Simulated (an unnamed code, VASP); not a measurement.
# Cross-check of WSeS between VASP and the unnamed code

One calculation is typed for both programs; each brings its own data sets. How far apart do they land? Of the first pair: The structure shown is the start of the unnamed-code relaxation below; VASP solves that cell, so the two are compared at the walk's first step.

Main program and level: unnamed code; plane waves, with VASP 6.6.1 beside it; PBE.

### Step 1. The structure

The cell holds 3 atoms: 1 W, 1 Se and 1 S. Its edges and angles: a = 3.314 Å, b = 3.314 Å, c = 30.335 Å, α = 90.0°, β = 90.0°, γ = 120.0°. Vacuum lies along c. The height across the vacuum is the one that the program set for its solve, not the one typed.

### Step 2. The unnamed code: relaxation, PBE

The unnamed code runs on its default PAW (the set named soft_2) files.

The two programs are compared at the cell with which this relaxation starts, whose forces are those of its first step.

input.yaml reads:

```yaml
crystal:
  lattice:
    - [3.31430033, 0.0, 0.0]
    - [-1.65715017, 2.87026829, 0.0]
    - [0.0, 0.0, 19.20653151]
  atoms:
    - { symbol: W, position: [0.0, 0.0, 0.50454978] }
    - { symbol: Se, position: [0.66666667, 0.33333333, 0.41493916] }
    - { symbol: S, position: [0.66666667, 0.33333333, 0.58506084] }
  periodic: [true, true, false]
kpoints:
  mp_grid: { grid: [9, 9, 1] }
scf:
  occupations: { method: fermi_dirac, width: 0.05 }
hamiltonian:
  xc: pbe
  pseudopotentials: { kind: paw }
output:
  forces: true
  stress: true
relax:
  f_tol: 0.02
  max_steps: 50
  cell: {}
```

Run with:

```console
dft run input.yaml --threads 4 --pin off --max-ram 8192MiB --backend cpu --events-out ev --progress --plain --runs-dir out
```

Numbers of over 12 decimals in the logs are rounded to 6 here.

The log of the run:

```text
Warning: crystal.periodic: the lattice vector that does not repeat stood 0.000° off the slab's normal, 19.207 Å along it as the deck builds it. The run solves the slab on a vector along the normal, 30.335 Å long, with every atom where it was (on the deck's vector they left 15.94 Å outside them, and the widest stretch free of ions among them is 1.72 Å). A fractional position that the run reports is one of the run's ce [...]
crystal.periodic: the lattice vector that does not repeat stood 0.000° off the slab's normal, 19.207 Å along it as the deck builds it. The run solves the slab on a vector along the normal, 30.335 Å long, with every atom where it was (on the deck's vector they left 15.94 Å outside them, and the widest stretch free of ions among them is 1.72 Å). A fractional position that the run reports is one of the run's cell, which [...]
Engine: dft, x86_64-unknown-linux-gnu
Pseudopotentials: kind: paw
Pseudopotential: W, paw, valence charge 14, recommended cutoff 420 eV (normal), W.paw
Pseudopotential: Se, paw, valence charge 16, recommended cutoff 420 eV (normal), Se.paw
Pseudopotential: S, paw, valence charge 6, recommended cutoff 420 eV (normal), S.paw
Functional definition: PBE
  parameter kappa = 0.804
  parameter beta = 0.066725
  exchange = pbe_x(kappa = kappa, mu = beta*pi^2/3)
  correlation = pbe_c(beta = beta)
Crystal: 3 atoms, lattice volume = 288.574 Å³
Basis set: ecut = 420 eV, 5741 PW (Γ), exchange–correlation on 48×48×432 points (8 copies of the dense FFT grid, shifted against one another)
Bands: 22, of which v1, the nominal top of the filled ones, is band 18 counted from 1 (17 counted from 0)
Symmetry: 6 space group operations
Space group: P3m1 (ITA 156), of the structure as read, at distance tolerance 6.6e-5 Å
k-points: 12 of 81 (time reversal used)
Non-local potential: W, projectors of the file, l = 0: 3, l = 1: 2, l = 2: 2, l = 3: 1
Non-local potential: Se, projectors of the file, l = 0: 2, l = 1: 2, l = 2: 3, l = 3: 1
Non-local potential: S, projectors of the file, l = 0: 2, l = 1: 2, l = 2: 2
PAW form: soft (Blöchl's): semilocal exchange-correlation on the pseudo side does not see the compensation charge
PAW one-centre angular grid: W, 590 points (default); XC on 64 Gauss nodes
PAW one-centre angular grid: Se, 590 points (default); XC on 64 Gauss nodes
PAW one-centre angular grid: S, 110 points (default); XC on 64 Gauss nodes
Initial density: superposition of atomic densities (neutral atoms: chi_scale 0, normalization atom), corrected by the library's trained network
Initial wavefunctions: pseudopotential atomic-orbital guess
Functional: x = pbe(κ = 0.804, μ = 0.219515), c = pbe(β = 0.066725)
SCF iter   1: F=—  HF=-16757.967273 eV  |F-HF|=—  |Δ(HF+E_count)|=         —  Δρ=2.45e-3  dr2=7.66e-2  ethr=1.77e-3  ⟨swp⟩=13.2  Hψ=2037  notcnv=0
[...]
iter 1 solved again at ethr=2.29e-5 eV; its pass at ethr=3.10e-3 eV (dr2=8.23e-3 eV) is discarded
SCF iter   1: F=—  HF=-16758.018831 eV  |F-HF|=—  |Δ(HF+E_count)|=         —  Δρ=1.20e-3  dr2=7.38e-3  ethr=2.29e-5  ⟨swp⟩=3.2  Hψ=1947  notcnv=0
preconditioner: auto → Resta (q_TF=auto, 1.942 Å⁻¹)  ε∞=2.3  [insulator: Δε(μ)=1.750 eV  Ē_g=8.437 eV  σ=0.050 eV  W_gap=1.00  n_scr=18 (ndim 8)  ℏωp=9.5 eV  f_vac=0.767  D(μ)=0.00/eV (n_scr^D=0)  ε∞_Penn≈2.3  vacuum switching on, ρ_ref=5.2e-3 e/Å³]
SCF iter   2: F=—  HF=-16758.018290 eV  |F-HF|=—  |Δ(HF+E_count)|=   5.41e-4  Δρ=7.93e-4  dr2=4.93e-3  ethr=2.05e-5  ⟨swp⟩=2.7  Hψ=474  notcnv=0
SCF iter   3: F=—  HF=-16758.017574 eV  |F-HF|=—  |Δ(HF+E_count)|=   7.16e-4  Δρ=3.66e-4  dr2=3.19e-4  ethr=1.37e-5  ⟨swp⟩=2.5  Hψ=382  notcnv=0
SCF iter   4: F=—  HF=-16758.017592 eV  |F-HF|=—  |Δ(HF+E_count)|=   1.79e-5  Δρ=1.36e-4  dr2=4.42e-4  ethr=8.86e-7  ⟨swp⟩=3.4  Hψ=540  notcnv=0
SCF iter   5: F=—  HF=-16758.017554 eV  |F-HF|=—  |Δ(HF+E_count)|=   3.75e-5  Δρ=4.62e-5  dr2=1.25e-5  ethr=8.86e-7  ⟨swp⟩=2.2  Hψ=324  notcnv=0
SCF iter   6: F=—  HF=-16758.017578 eV  |F-HF|=—  |Δ(HF+E_count)|=   2.42e-5  Δρ=1.60e-5  dr2=8.74e-7  ethr=3.47e-8  ⟨swp⟩=3.8  Hψ=568  notcnv=0
SCF iter   7: F=-16758.017579 eV  HF=-16758.017578 eV  |F-HF|=3.76e-8  |Δ(HF+E_count)|=   9.31e-8  Δρ=3.32e-6  dr2=4.57e-8  ethr=8.33e-10  ⟨swp⟩=7.8  Hψ=1273  notcnv=0
SCF 3 converged in 7 iterations: F = -16758.017579 eV  dr2 = 4.57e-8
relax step   3: F+E_penalty+E_count = -16758.01757853 eV  Δ(F+E_penalty+E_count) = -1.408e-2 eV  max|allowed force component| = 1.228e-1 eV/Å  Δτ_max = 0.0324 Å  P = +0.077 N/m  Ω = 276.867 Å³  energy of the carried Pulay correction = +3.836e-4 eV  fix = [c, alpha, beta]  reactions: c +0.000 N/m  (7 SCF iters, dr2 threshold 3.00e-7 eV, accepted)
[...]
relax step   4: F+E_penalty+E_count = -16758.01837054 eV  Δ(F+E_penalty+E_count) = -7.920e-4 eV  max|allowed force component| = 3.198e-2 eV/Å  Δτ_max = 0.0106 Å  P = -0.170 N/m  Ω = 278.626 Å³  energy of the carried Pulay correction = +3.250e-4 eV  fix = [c, alpha, beta]  reactions: c -0.000 N/m  (6 SCF iters, dr2 threshold 3.00e-7 eV, accepted)
[...]
relax step   5: F+E_penalty+E_count = -16758.01855899 eV  Δ(F+E_penalty+E_count) = -1.884e-4 eV  max|allowed force component| = 9.335e-3 eV/Å  Δτ_max = 0.0025 Å  P = -0.015 N/m  Ω = 277.989 Å³  energy of the carried Pulay correction = +3.462e-4 eV  fix = [c, alpha, beta]  reactions: c -0.000 N/m  (6 SCF iters, dr2 threshold 6.39e-8 eV, accepted)
[...]
relax step   6: F+E_penalty+E_count = -16758.01820770 eV  Δ(F+E_penalty+E_count) = +3.513e-4 eV  max|allowed force component| = 9.311e-3 eV/Å  Δτ_max = 0.0000 Å  P = -0.015 N/m  Ω = 277.989 Å³  fix = [c, alpha, beta]  reactions: c -0.000 N/m  stress off target by 1.47e-2 N/m on what of the cell is left free  SCF on the basis re-selected at this cell (its energy is not comparable with the rows above)  (7 SCF iters)
basis re-selected at this cell: Δ(F+E_penalty+E_count) = +3.513e-4 eV, ΔP = +0.000 N/m vs the last step (what re-selecting the basis moved, of the pressure what is left beyond the Pulay correction that the steps carried, after the strain that the cell walked since its last selection, with what the two solves' SCF thresholds leave and, on support functions, any second-order correction that the steps lacked; it is no m [...]
SCF converged after 7 iterations
Free energy (F): -16758.018208 eV
Harris-Foulkes:  -16758.018208 eV  (|F-HF|=2.18e-11)
Internal energy: -16758.018208 eV  (E = F + TS)
E sigma→0 (E₀):  -16758.018208 eV
Fermi energy:    -4.574192 eV
--- Per-component energies (eV) ---
  E_band       = -1142.327859
  E_kinetic    = 676.303706
  E_local      = -81200.278453  (includes V_loc(G=0)·N_el)
  E_nonlocal   = -566.417545
  E_hartree    = 40142.207737
  E_xc         = -468.641987
  E_vxc        = -424.942258  (∫ρ·V_xc dr)
  E_paw        = -11074.239456  (= ΣΔE_a)
  E_vpaw       = 88.592146  (= ΣTr[D̂ρ^β])
  E_aug_tail   = -0.000668  (compensation charges beyond the density's cutoff)
  E_ewald      = 35733.048458
  E_smearing   = -0.000000  (= −TS)
  E_closure    = -0.000000  (closes the sum)
  Σ components = -16758.018208   (vs F -16758.018208, Δ=0.00e0)
--- Forces (eV/Å), atoms counted from 1 ---
  atom   1  W     -0.00000000    -0.00000000     0.00931086
  atom   2  Se     0.00000000     0.00000000    -0.00594142
  atom   3  S     -0.00000000     0.00000000    -0.00337033
  max |Σ_I F_I| component: 8.83e-7 eV/Å
--- 2D stress c σ (N/m, compression-positive) ---
       -0.014735       0.000000      -0.000000
       -0.000000      -0.014735      -0.000000
       -0.000000      -0.000000      -0.000000
  P = ½ c Tr σ = -0.0147 N/m
--- Relaxed structure (5 steps of the walk, 5 accepted, 1 SCFs on fresh bases) ---
  F+E_penalty+E_count = -16758.01820770 eV   max|allowed force component| = 9.311e-3 eV/Å   (the final SCF, on the basis selected at the relaxed cell)
  cell:  # Å, volume = 277.9893 Å³
    - [3.252950, 2.833315647015171e-9, 0]
    - [-1.626475, 2.817138, 0]
    - [0, 0, 30.334895]
  atoms:
    - { symbol: W, position: [0, 3.700743401629999e-17, 0.319462] }
    - { symbol: Se, position: [0.666667, 0.333333, 0.263016] }
    - { symbol: S, position: [0.666667, 0.333333, 0.370128] }
```

Wall time 12 s (4 threads of Intel Xeon Platinum 8375C at 2.90GHz (Ice Lake), shared host); peak memory 0.64 GiB.

### Step 3. VASP: single point, PBE, start cell, pair 1

The same cell, functional, mesh and smearing now go to VASP, with its own data sets.

Lines of VASP's logs that name or quote its potential files are left out.

INCAR reads:

```
SYSTEM = WSeS
PREC = Accurate
ENCUT = 520
EDIFF = 1E-06
NELM = 120
ISMEAR = -1
SIGMA = 0.05
LREAL = .FALSE.
ALGO = Normal
GGA = PE
NBANDS = 15
LASPH = .TRUE.
LORBIT = 11
LWAVE = .FALSE.
LCHARG = .FALSE.
ISIF = 2
LDIPOL = .TRUE.
IDIPOL = 3
DIPOL = 0.5 0.5 0.318
LVHAR = .TRUE.
GGA_COMPAT = .FALSE.
EFERMI = MIDGAP
NELMDL = -8
KPAR = 2
```

POSCAR reads:

```
WSeS
1.0
    3.3143000000      0.0000000000      0.0000000000
   -1.6571500000      2.8702680000      0.0000000000
    0.0000000000      0.0000000000     30.3348950000
W Se S
1 1 1
Direct
    0.0000000000      0.0000000000      0.3194555643
    0.6666666667      0.3333333333      0.2627186282
    0.6666666667      0.3333333333      0.3704311157
```

KPOINTS reads:

```
Automatic mesh
0
Gamma
9 9 1
0 0 0
```

PAW data sets: W, Se and S (PBE family, release 64).

Run with:

```console
mpirun -np 2 vasp_std
```

The log of the run:

```text
[banner, memory and clock lines left out]
running    2 mpi-ranks, on    1 nodes
 distrk:  each k-point on    1 cores,    2 groups
 distr:  one band on    1 cores,    1 groups

 POSCAR found type information on POSCAR W SeS
 POSCAR found :  3 types and       3 ions
 LDA part: xc-table for (Slater+PW92), standard interpolation
 POSCAR, INCAR and KPOINTS ok, starting setup
 FFT: planning ... GRIDC
 FFT: planning ... GRID_SOFT
 FFT: planning ... GRID
 WAVECAR not read
 entering main loop
       N       E                     dE             d eps       ncg     rms          rms(c)
DAV:   1     0.132321909079E+03    0.13232E+03   -0.55532E+03   360   0.837E+02
DAV:   2    -0.663095622055E+01   -0.13895E+03   -0.12889E+03   622   0.151E+02
DAV:   3    -0.236582163294E+02   -0.17027E+02   -0.16873E+02   521   0.679E+01
DAV:   4    -0.240122897323E+02   -0.35407E+00   -0.35280E+00   459   0.123E+01
DAV:   5    -0.240203563971E+02   -0.80667E-02   -0.80643E-02   494   0.176E+00
DAV:   6    -0.240206554739E+02   -0.29908E-03   -0.29906E-03   509   0.348E-01
DAV:   7    -0.240206688143E+02   -0.13340E-04   -0.13340E-04   509   0.697E-02
DAV:   8    -0.240206694499E+02   -0.63551E-06   -0.63560E-06   462   0.149E-02    0.221E+01
DAV:   9    -0.228561580699E+02    0.11645E+01   -0.36034E+00   553   0.139E+01    0.895E+00
DAV:  10    -0.227264851258E+02    0.12967E+00   -0.13267E+00   458   0.936E+00    0.552E+00
DAV:  11    -0.226147180470E+02    0.11177E+00   -0.20715E-01   472   0.396E+00    0.693E-01
DAV:  12    -0.226139383018E+02    0.77975E-03   -0.33206E-02   507   0.128E+00    0.256E-01
DAV:  13    -0.226124977026E+02    0.14406E-02   -0.37415E-03   521   0.461E-01    0.147E-01
DAV:  14    -0.226122314060E+02    0.26630E-03   -0.54032E-04   521   0.148E-01    0.978E-02
[...]
DAV:  20    -0.226124192903E+02   -0.56849E-04   -0.29066E-06   448   0.742E-03    0.176E-03
DAV:  21    -0.226124366110E+02   -0.17321E-04   -0.58469E-07   442   0.325E-03    0.142E-03
DAV:  22    -0.226124566101E+02   -0.19999E-04   -0.46172E-07   408   0.272E-03    0.175E-03
DAV:  23    -0.226124618580E+02   -0.52479E-05   -0.20536E-07   412   0.167E-03    0.483E-04
DAV:  24    -0.226124651705E+02   -0.33125E-05   -0.10332E-07   397   0.983E-04    0.390E-04
DAV:  25    -0.226124686867E+02   -0.35162E-05   -0.85435E-08   348   0.796E-04    0.236E-04
DAV:  26    -0.226124701334E+02   -0.14467E-05   -0.31736E-08   369   0.499E-04    0.181E-04
DAV:  27    -0.226124711231E+02   -0.98976E-06   -0.16377E-08   362   0.360E-04
   1 F= -.22612471E+02 E0= -.22612471E+02  d E =-.313036E-07
```

(Part 1 of 2 ends here.)

[Lines on the potential files, build, host, timing and source positions are cut from VASP's logs without a mark.]

[Logs are printed without paths, hosts, clocks, repeated set-up lines and the standing remarks that a program may print on its own settings, such as how far it seeks lower states.]

[Hosts, paths, dates, database ids (printed as entryN), source tags and the programs' standing remarks are cut or masked in the printed files.]

[VASP runs that did not converge can be left out without a line of their own.]
